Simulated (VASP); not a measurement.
# NaSi11N16 (a cell with a defect) in VASP: notebook

The runs below take NaSi11N16 (a cell with a defect) through single point, with PBE, r2SCAN.

Everything below comes from runs of VASP 6.6.1. Logs are shortened: lines on timing, memory, paths and dates and some standing lists are left out, and cuts for length are marked.

**1. The cell of the first run**

The cell holds a defect, 28 atoms: a = 7.663 Å, b = 7.663 Å, c = 5.852 Å, α = 90.00°, β = 90.00°, γ = 120.00°.

**2. Single point, PBE, collinear spin**

Contents of INCAR:

```
SYSTEM = NaSi11N16
PREC = Accurate ; ENCUT = 520
EDIFF = 1E-6 ; ISMEAR = -1
SIGMA = 0.01 ; LREAL = .FALSE.
LASPH = .TRUE. ; NELM = 200
ALGO = Normal ; ISIF = 2
LWAVE = .FALSE. ; LCHARG = .FALSE.
ISPIN = 2 ; MAGMOM = 0 0 0 0 0 0 0 0 0 0 0 0.01 0 0 0 0 0.35 0.01 0 0.01 0 0 0 0 0.34 0 0 0.02
LORBIT = 11 ; NUPDOWN = 1.0
GGA = PE ; NELECT = 133.0
NBANDS = 90 ; GGA_COMPAT = .FALSE.
```

Contents of KPOINTS:

```
Automatic mesh
0
G
  1 1 1
  0 0 0
```

Contents of POSCAR:

```
NaSi11N16
1.0
    7.6633883346      0.0000000000      0.0000000000
   -3.8316941673      6.6366889768      0.0000000000
    0.0000000000      0.0000000000      5.8522779955
Si N Na
11 16 1
Direct
    0.2319072338      0.8269002557      0.3774680892
    0.3974414103      0.2206622366      0.1232882601
    0.8216910738      0.5887946745      0.1250718399
    0.1675464845      0.4076503995      0.3619189078
    0.5887693884      0.7613483974      0.3725686326
    0.7579985734      0.1705405210      0.1233403289
    0.2326906476      0.8274301525      0.8686974928
    0.8367407770      0.5976176195      0.6265899056
    0.1693739731      0.4070370364      0.8797805604
    0.5880817987      0.7598305629      0.8731395203
    0.7791133233      0.1727429283      0.6252206917
    0.3309269034      0.6655593489      0.3666388687
    0.6568243090      0.3280305523      0.1314255480
    0.9691399243      0.6783074028      0.3676261189
    0.3087336905      0.9653882171      0.1234458125
    0.6669379168      0.6961113377      0.1234014845
    0.3073056062      0.3029385199      0.3269291454
    0.0119433383      0.3475507235      0.1195678589
    0.7051533067      0.0246845922      0.3730728342
    0.3307595366      0.6650201145      0.8747033180
    0.7230319976      0.3511607118      0.6388370852
    0.9704516525      0.6837129352      0.8837660212
    0.2917299108      0.9489751856      0.6229354644
    0.6654612948      0.6914144673      0.6225150381
    0.3141059847      0.3068816455      0.9169978171
    0.0444490251      0.3174678656      0.6207417858
    0.7040845172      0.0228701055      0.8746038496
    0.4241579555      0.2632644390      0.6198728339
```

Potentials or basis: VASP PAW PBE potentials, release 64 (Si, N, Na_pv).

On the command line:

```console
cat potpaw_PBE.64/Si/POTCAR potpaw_PBE.64/N/POTCAR potpaw_PBE.64/Na_pv/POTCAR > POTCAR
mpirun -np 1 vasp_gam > vasp.out
```

OUTCAR:

```text
SYSTEM = NaSi11N16
   PREC = Accurate
   ENCUT = 520
   EDIFF = 1E-6
   ISMEAR = -1
   LREAL = .FALSE.
   LASPH = .TRUE.
   NELM = 200
   ISIF = 2
   ISPIN = 2
   LORBIT = 11
   NUPDOWN = 1.0
   GGA = PE
   NELECT = 133.0

 ion  position               nearest neighbor table
   1  0.232  0.827  0.377-  23 1.65  12 1.75  15 1.75  14 1.75   7 2.87   7 2.98   4 3.00   8 3.01
                             2 3.02   5 3.02   3 3.11
   2  0.397  0.221  0.123-  25 1.65  17 1.65  15 1.72  13 1.73  28 2.92  28 2.96   6 2.97   7 3.02
                             1 3.02   3 3.06   9 3.10   4 3.10
   3  0.822  0.589  0.125-  14 1.73  22 1.73  16 1.75  13 1.75   8 2.92   8 2.94   6 2.99   2 3.06
                             5 3.06  10 3.07   1 3.11   7 3.12
   4  0.168  0.408  0.362-  17 1.64  12 1.73  26 1.73  18 1.76   9 2.82   1 3.00   5 3.00  11 3.02
                             9 3.03   6 3.07   2 3.10
   5  0.589  0.761  0.373-  12 1.73  16 1.74  19 1.75  24 1.76  10 2.92  10 2.93   4 3.00   1 3.02
                             3 3.06   6 3.09  11 3.11   8 3.13
   6  0.758  0.171  0.123-  18 1.73  13 1.73  19 1.76  27 1.76  11 2.92  11 2.94   2 2.97   3 2.99
                             4 3.07   9 3.09   5 3.09  10 3.11
   7  0.233  0.827  0.869-  23 1.65  22 1.75  20 1.75  15 1.75   1 2.87   1 2.98   8 3.00   9 3.01
                             2 3.02  10 3.02   3 3.12
   8  0.837  0.598  0.627-  21 1.64  22 1.75  14 1.76  24 1.78  28 2.91   3 2.92   3 2.94   7 3.00
                             1 3.01  11 3.06  10 3.10   5 3.13
   9  0.169  0.407  0.880-  25 1.65  20 1.73  26 1.74  18 1.76   4 2.82  10 2.99  11 3.00   7 3.01
[... 6 lines left out ...]
  13  0.657  0.328  0.131-   2 1.73   6 1.73   3 1.75
  14  0.969  0.678  0.368-   3 1.73   1 1.75   8 1.76
  15  0.309  0.965  0.123-   2 1.72   1 1.75   7 1.75
  16  0.667  0.696  0.123-   5 1.74  10 1.74   3 1.75
  17  0.307  0.303  0.327-   4 1.64   2 1.65  28 2.03
[... 8 lines left out ...]
  26  0.044  0.317  0.621-   4 1.73   9 1.74  11 1.76
  27  0.704  0.023  0.875-  10 1.75   6 1.76  11 1.77
  28  0.424  0.263  0.620-  17 2.03  25 2.03  21 2.04  23 2.09   8 2.91   2 2.92   2 2.96

  LATTYP: Found a hexagonal cell.
 ALAT       =     7.6633883346
 C/A-ratio  =     0.7636671587

  Lattice vectors:

 A1 = (   7.6633883346,   0.0000000000,   0.0000000000)
 A2 = (  -3.8316941673,   6.6366889768,   0.0000000000)
 A3 = (   0.0000000000,   0.0000000000,   5.8522779955)

Analysis of symmetry for initial positions (statically):
=====================================================================
 Subroutine PRICEL returns:
 Original cell was already a primitive cell.

 Routine SETGRP: Setting up the symmetry group for a
 hexagonal supercell.

 Subroutine GETGRP returns: Found  1 space group operations
 (whereof  1 operations were pure point group operations)
 out of a pool of 24 trial point group operations.

The static configuration has the point symmetry C_1 .

Analysis of symmetry for dynamics (positions and initial velocities):
=====================================================================
 Subroutine PRICEL returns:
 Original cell was already a primitive cell.

 Routine SETGRP: Setting up the symmetry group for a
 hexagonal supercell.

 Subroutine GETGRP returns: Found  1 space group operations
 (whereof  1 operations were pure point group operations)
 out of a pool of 24 trial point group operations.

The dynamic configuration has the point symmetry C_1 .

Analysis of structural, dynamic, and magnetic symmetry:
=====================================================================
 Subroutine PRICEL returns:
 Original cell was already a primitive cell.

 Routine SETGRP: Setting up the symmetry group for a
 hexagonal supercell.

 Subroutine GETGRP returns: Found  1 space group operations
 (whereof  1 operations were pure point group operations)
 out of a pool of 24 trial point group operations.

The overall configuration has the point symmetry C_1 .

 Subroutine INISYM returns: Found  1 space group operations
 (whereof  1 operations are pure point group operations),
 and found     1 'primitive' translations

----------------------------------------------------------------------------------------

                                     Primitive cell

  volume of cell :     297.6441

  direct lattice vectors                    reciprocal lattice vectors
     7.663388335  0.000000000  0.000000000     0.130490581  0.075338772  0.000000000
[... 103 lines left out ...]
   NGXF,Y,Z  is equivalent  to a cutoff of  26.03, 26.03, 27.27 a.u.
 SYSTEM =  NaSi11N16
   PREC   = accura    normal or accurate (medium, high low for compatibility)
   ISTART =      0    job   : 0-new  1-cont  2-samecut
   ICHARG =      2    charge: 1-file 2-atom 10-const
   ISPIN  =      2    spin polarized calculation?
   LNONCOLLINEAR =      F non collinear calculations
   LSORBIT =      F    spin-orbit coupling
   LASPH  =      T    aspherical Exc in radial PAW
   ENCUT  =  520.0 eV  38.22 Ry    6.18 a.u.  14.25 14.25 10.88*2*pi/ulx,y,z
   NELM   =    200;   NELMIN=  2; NELMDL= -5     # of ELM steps
   EDIFF  = 0.1E-05   stopping-criterion for ELM
   LREAL  =      F    real-space projection
   EDIFFG = 0.1E-04   stopping-criterion for IOM
   NSW    =      0    number of steps for IOM
   IBRION =     -1    ionic relax: 0-MD 1-quasi-New 2-CG
   NFREE  =      0    steps in history (QN), initial steepest desc. (CG)
   ISIF   =      2    stress and relaxation
   ISYM   =      2    0-nonsym 1-usesym 2-fastsym
   POTIM  = 0.5000    time-step for ionic-motion
   TEBEG  =    0.0;   TEEND  =   0.0 temperature during run
   PSTRESS=    0.0 pullay stress
   NELECT =     133.0000    total number of electrons
   NUPDOWN=       1.0000    fix difference up-down
   EMIN   =  10.00;   EMAX   =-10.00  energy-range for DOS
   EFERMI =   0.00;   METHOD = LEGACY
   ISMEAR =    -1;   SIGMA  =   0.01  broadening in eV -4-tet -1-fermi 0-gaus
   EFERMI_NEDOS =   21; number of points for ismear=-14 and -15
   IALGO  =     38    algorithm
   IMIX   =      4    mixing-type and parameters
     AMIX     =   0.40;   BMIX     =  1.00
     AMIX_MAG =   1.60;   BMIX_MAG =  1.00
  volume/ion in A,a.u.               =      10.63        71.74
  Fermi-wavevector in a.u.,A,eV,Ry     =   1.251583  2.365149 21.312980  1.566460
  Thomas-Fermi vector in A             =   2.385524
   LORBIT       =     11    0 simple, 1 ext, 2 COOP (PROOUT), +10 PAW based schemes
   GGA     = PE    functional components
   LHFCALC =     F    Hartree Fock is set to
   AEXX    =    0.0000 exact exchange contribution
   IVDW    =     0    specifies the selected vdW correction
   LEPSILON=     F    determine dielectric tensor
   LRPA    =     F    only Hartree local field effects (RPA)
 spin polarized calculation
  energy-cutoff  :      520.00
  volume of cell :      297.64
 maximum number of plane-waves:      3980
 NGX is ok and might be reduce to    60
   NGX = 29   NGY = 29   NGZ = 21

 number of electron     132.9999995 magnetization       1.0000039

 Free energy of the ion-electron system (eV)
  ---------------------------------------------------
  ext. energy  EPLUGINS =         0.00000000
  ---------------------------------------------------
  free energy    TOTEN  =      -199.48863203 eV

  energy without entropy =     -199.48863203  energy(sigma->0) =     -199.48863203

 E-fermi :   6.6368     XC(G=0): -10.7036

 val. band max:        6.4391639527   @ k =   0.0000   0.0000   0.0000
 cond. band min:       6.8345758709   @ k =   0.0000   0.0000   0.0000
 fundamental gap:      0.3954119182
 Fermi energy:         6.7038827998

 spin component 1

 k-point     1 :       0.0000    0.0000    0.0000
  band No.  band energies     occupation
      1     -15.1437      1.00000
      2     -15.0268      1.00000
      3     -14.9666      1.00000
      4     -11.9506      1.00000
      5     -10.6103      1.00000
      6     -10.4380      1.00000
[... 70 lines left out ...]
     77      12.3555      0.00000
     78      12.9306      0.00000
 Fermi energy:         6.6368439071

 spin component 2

 k-point     1 :       0.0000    0.0000    0.0000
  band No.  band energies     occupation
      1     -15.0610      1.00000
      2     -15.0024      1.00000
      3     -14.9525      1.00000
      4     -11.9196      1.00000
      5     -10.5595      1.00000
      6     -10.3974      1.00000
[... 70 lines left out ...]
     77      12.3663      0.00000
     78      12.9431      0.00000
 [bands above 78 left out]

------------------------ aborting loop because EDIFF is reached ----------------------------------------

  FORCE on cell =-STRESS in cart. coord.  units (eV):
  Direction    XX          YY          ZZ          XY          YZ          ZX
  --------------------------------------------------------------------------------------
  -------------------------------------------------------------------------------------
  Total       39.8348231     28.0976839     47.8930753     -3.4810431      0.2675350      0.2341167
  in kB      214.4253997    151.2459864    257.8018686    -18.7379785      1.4401041      1.2602183
  external PRESSURE =     207.8244182 kB  Pullay stress =       0.0000000 kB

 VOLUME and BASIS-vectors are now :
 -----------------------------------------------------------------------------
  energy-cutoff  :      520.00
  volume of cell :      297.64
      direct lattice vectors                 reciprocal lattice vectors
     7.663388335  0.000000000  0.000000000     0.130490581  0.075338772  0.000000000
    -3.831694167  6.636688977  0.000000000     0.000000000  0.150677545  0.000000000
     0.000000000  0.000000000  5.852277995     0.000000000  0.000000000  0.170873633

 POSITION                                       TOTAL-FORCE (eV/Angst)
 -----------------------------------------------------------------------------------
     -1.39123      5.48788      2.20905        -0.109418      0.361736      0.411887
      2.20024      1.46447      0.72152         0.774494     -0.048313      0.010628
      4.04086      3.90765      0.73196         0.163688      0.396379      0.007035
     -0.27802      2.70545      2.11805        -0.886888      0.089312      0.441604
      1.59471      5.05283      2.18038         0.369675     -0.048137     -0.100977
      5.15538      1.13182      0.72182         0.221702     -0.322143     -0.040589
[... 20 lines left out ...]
      5.30804      0.15178      5.11842         0.084421      0.404823      0.064179
      2.24174      1.74720      3.62767        -0.250038     -0.029434     -0.021628
 -----------------------------------------------------------------------------------
    total drift:                               -0.000422     -0.000419     -0.000388

  FREE ENERGIE OF THE ION-ELECTRON SYSTEM (eV)
  ---------------------------------------------------
  free  energy   TOTEN  =      -199.4886320311 eV

  energy  without entropy=     -199.4886320300  energy(sigma->0) =     -199.48863203

 total charge

# of ion       s       p       d       tot
------------------------------------------
    1        0.669   1.022   0.000   1.691
    2        0.695   1.066   0.000   1.760
    3        0.677   0.976   0.000   1.653
    4        0.679   1.027   0.000   1.705
    5        0.669   0.975   0.000   1.644
    6        0.672   0.972   0.000   1.644
[... 20 lines left out ...]
   27        1.202   2.744   0.000   3.946
   28        0.137   6.083   0.000   6.220
--------------------------------------------------
tot         27.048  61.105   0.000  88.154

 magnetization (x)

# of ion       s       p       d       tot
------------------------------------------
    1        0.000  -0.000   0.000   0.000
    2       -0.004  -0.002   0.000  -0.006
    3       -0.000   0.000   0.000  -0.000
    4       -0.000  -0.001   0.000  -0.002
    5       -0.000   0.000   0.000  -0.000
    6       -0.000  -0.000   0.000  -0.001
[... 20 lines left out ...]
   27       -0.000   0.000   0.000   0.000
   28       -0.002   0.024   0.000   0.022
--------------------------------------------------
tot          0.011   0.722   0.000   0.734
```

It took 4.2 min on 1 thread of Intel Xeon 8259CL, shared host; peak memory 0.53 GiB.

What came out:

- Free energy: -199.4886 eV
- Largest force: 1.334 eV/Å
- Net moment: 1.00 μB per cell
- Site moments: Si +0.00, -0.01, -0.00 (each value once); N +0.01, +0.00, -0.00, +0.35, +0.34 (each value once); Na +0.02 μB
- Valence electrons inside the program's atomic spheres: Si 1.69, 1.76, 1.65, 1.71, 1.64, 1.68, 1.70 (each value once); N 3.99, 3.98, 3.97, 3.94, 4.00, 3.96, 3.95 (each value once); Na 6.22

Forces on the atoms (eV/Å):
```
Si  -0.109  0.362  0.412
Si   0.774 -0.048  0.011
Si   0.164  0.396  0.007
Si  -0.887  0.089  0.442
Si   0.370 -0.048 -0.101
Si   0.222 -0.322 -0.041
Si  -0.149  0.387 -0.334
Si   0.349 -0.025 -0.004
Si  -0.848  0.025 -0.482
Si   0.389  0.000  0.136
Si   0.125  0.154 -0.005
N    0.063 -0.115  0.126
N   -0.673 -0.277 -0.065
N   -0.357 -0.094  0.269
N    0.173 -0.457 -0.024
N   -0.461  0.304  0.037
N    0.297 -0.255 -0.386
N    0.196  0.226  0.073
N    0.036  0.489 -0.004
N    0.043 -0.085  0.002
N    0.362  0.245 -0.137
N   -0.402 -0.096 -0.323
N   -0.039 -1.333 -0.034
N   -0.473  0.257  0.019
N    0.195 -0.130  0.307
N    0.805 -0.023  0.057
N    0.084  0.405  0.064
Na  -0.250 -0.029 -0.022
```

Caveat: the k points lie up to 1.07 Å⁻¹ apart; the cell carries a net charge on a neutralising background, which shifts energy and pressure; the cell is charged against a uniform background, so pressure and absolute levels hang on convention; the total moment is fixed, so each spin has its own Fermi level.

**3. Single point, PBE, collinear spin**

Contents of INCAR:

```
SYSTEM = NaSi11N16
PREC = Accurate
ENCUT = 520
EDIFF = 1E-6
ISMEAR = -1
SIGMA = 0.01
LREAL = .FALSE.
LASPH = .TRUE.
NELM = 200
ALGO = Normal
ISIF = 2
LWAVE = .FALSE.
LCHARG = .FALSE.
ISPIN = 2
MAGMOM = 0 0 0 0 0 0 0 0 0 0 0 0.02 0.03 0.01 0 0 0.21 0 0 0.02 0.05 0.01 0 0 0.21 0 0 0
LORBIT = 11
NUPDOWN = 1.0
GGA = PE
NBANDS = 90
GGA_COMPAT = .FALSE.
```

KPOINTS is that of step 2.

Contents of POSCAR:

```
NaSi11N16
1.0
    7.6633883346      0.0000000000      0.0000000000
   -3.8316941673      6.6366889768      0.0000000000
    0.0000000000      0.0000000000      5.8522779955
Si N Na
11 16 1
Direct
    0.2339465541      0.8269678028      0.3875251466
    0.4215082991      0.2023823768      0.1244073282
    0.8308484658      0.5907913389      0.1265852978
    0.1570667733      0.4229863726      0.3627660866
    0.5976797770      0.7625153077      0.3742242795
    0.7628696283      0.1638120728      0.1256524685
    0.2341264068      0.8276099332      0.8626395782
    0.8304330846      0.5849862310      0.6278388588
    0.1578651592      0.4233878812      0.8825832707
    0.5971986026      0.7618323598      0.8742933324
    0.7725762495      0.1696525599      0.6266609130
    0.3387838080      0.6688345316      0.3736220072
    0.6675333343      0.3279570791      0.1339380165
    0.9727395083      0.6691993797      0.3744067038
    0.3055606629      0.9545085313      0.1252794278
    0.6690824643      0.6900962279      0.1245389862
    0.2882588115      0.3054270304      0.2440274918
    0.0083127830      0.3576298098      0.1219847802
    0.7130893555      0.0237501100      0.3750164260
    0.3385408395      0.6691925288      0.8719075939
    0.6987581028      0.3366327573      0.6366986146
    0.9735400764      0.6730726212      0.8796673119
    0.2964410986      0.9641039091      0.6247905885
    0.6599276315      0.6797023852      0.6241057060
    0.2926522569      0.3091539105      1.0023424894
    0.0514574543      0.3144771457      0.6226673543
    0.7121595749      0.0227550312      0.8762708674
    0.3891006852      0.2838162734      0.6223832673
```

Potentials or basis: VASP PAW PBE potentials, release 64 (Si, N, Na_pv).

On the command line:

```console
cat potpaw_PBE.64/Si/POTCAR potpaw_PBE.64/N/POTCAR potpaw_PBE.64/Na_pv/POTCAR > POTCAR
mpirun -np 1 vasp_gam > vasp.out
```

Wall time 5.7 min (1 thread of Intel Xeon 8259CL, shared host); peak memory 0.53 GiB.

The run converged. Its results:

```
Free energy                                           : -212.6925 eV
Pressure                                              : 8.1 GPa
Largest force                                         : 1.244 eV/Å
Net moment                                            : 1.00 μB per cell
Site moments                                          : Si +0.00, -0.01, -0.00 (each value once); N +0.02, +0.03, +0.01, -0.00, +0.26, +0.00, +0.05 (each value once); Na -0.00 μB
Valence electrons inside the program's atomic spheres : Si 1.66, 1.75, 1.62, 1.64, 1.65, 1.67, 1.63 (each value once); N 3.97, 4.00, 3.95, 3.99, 3.85, 4.01, 3.94, 3.90, 3.92, 3.91 (each value once); Na 6.10
```

Forces on the atoms (eV/Å):
```
Si  -0.072  0.395  0.297
Si  -0.479  0.304  0.010
Si   0.172  0.458  0.055
Si  -0.094 -0.103  0.151
Si   0.289 -0.257 -0.029
Si   0.395 -0.202 -0.040
Si  -0.063  0.450 -0.269
Si   0.218  0.579 -0.064
Si  -0.075 -0.191 -0.176
Si   0.303 -0.226  0.076
Si   0.471 -0.258 -0.031
N   -0.104 -0.005  0.125
N   -0.712 -0.394 -0.086
N   -0.385 -0.152  0.226
N    0.309 -0.590 -0.050
N   -0.298  0.428  0.039
N    0.435 -0.234  0.075
N   -0.192  0.444 -0.003
N   -0.063  0.517 -0.043
N   -0.091 -0.002 -0.039
N    0.443  0.107 -0.081
N   -0.455 -0.191 -0.289
N   -0.004 -1.244 -0.010
N   -0.259  0.181  0.048
N    0.355 -0.287 -0.090
N    0.268 -0.051  0.081
N   -0.028  0.480  0.125
Na  -0.284  0.043 -0.008
```

Stress tensor (GPa, compression positive):
```
 9.08 -0.83  0.27
-0.83  6.18  0.05
 0.27  0.05  9.18
```

Caveat: the k points lie up to 1.07 Å⁻¹ apart; the total moment is fixed, so each spin has its own Fermi level.

(Part 1 of 2 ends here.)
